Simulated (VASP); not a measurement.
# Ru: core levels, initial state

Ru, slab, 5 atoms in the cell. PBE, core levels, initial state; PAW potentials Ru_pv (PBE set).

## Input

INCAR:
```
SYSTEM = Ru
GGA      = PE             ! functional
PREC     = Accurate       ! precision mode
ENCUT    = 400            ! plane-wave cutoff, eV
EDIFF    = 1E-7           ! SCF threshold, eV
LREAL    = .False.        ! projectors in reciprocal space
LASPH    = .True.         ! aspherical terms in the spheres
ALGO     = Normal         ! electronic algorithm
NELM     = 120            ! most SCF steps
LWAVE    = .False.        ! write WAVECAR
LCHARG   = .False.        ! write CHGCAR
ISMEAR   = 0              ! smearing method
SIGMA    = 0.02           ! smearing width, eV
KPAR     = 4            
ICORELEVEL= 1             
```

KPOINTS:
```
k-points
0
Gamma
  6 6 1
```

POSCAR:
```
Ru
1.0
    2.7057993342      0.0000000000      0.0000000000
   -1.3528996671      2.3432909610      0.0000000000
    0.0000000000      0.0000000000     23.5638000000
Ru
5
Direct
    0.3333333333      0.6666666666      0.3182848267
    0.6666666667      0.3333333334      0.4091424134
    0.3333333333      0.6666666666      0.5000000000
    0.6666666667      0.3333333334      0.5908575866
    0.3333333333      0.6666666666      0.6817151733
```

Commands:
```
cat potpaw_PBE.64/Ru_pv/POTCAR > POTCAR
mpirun -np 4 vasp_std > vasp.out
```

## Result

Core levels:

| Atoms | Below the reference (eV) | Shift (eV) |
|---|---|---|
| Ru1, Ru5 | 269.82 | 0.00 |
| Ru2, Ru3, Ru4 | 270.26 | 0.44 |

Levels are counted from the Fermi level; shells: Ru 3d.

Limits: Levels are depths of Ru 3d below the Fermi level, elements in the POSCAR's order; the Ru sites differ; a column by element shows the first atom in the POSCAR.

VASP 6.6.1 took 38 s on 4 cores (Intel Xeon Platinum 8488C (Sapphire Rapids)), a shared host.
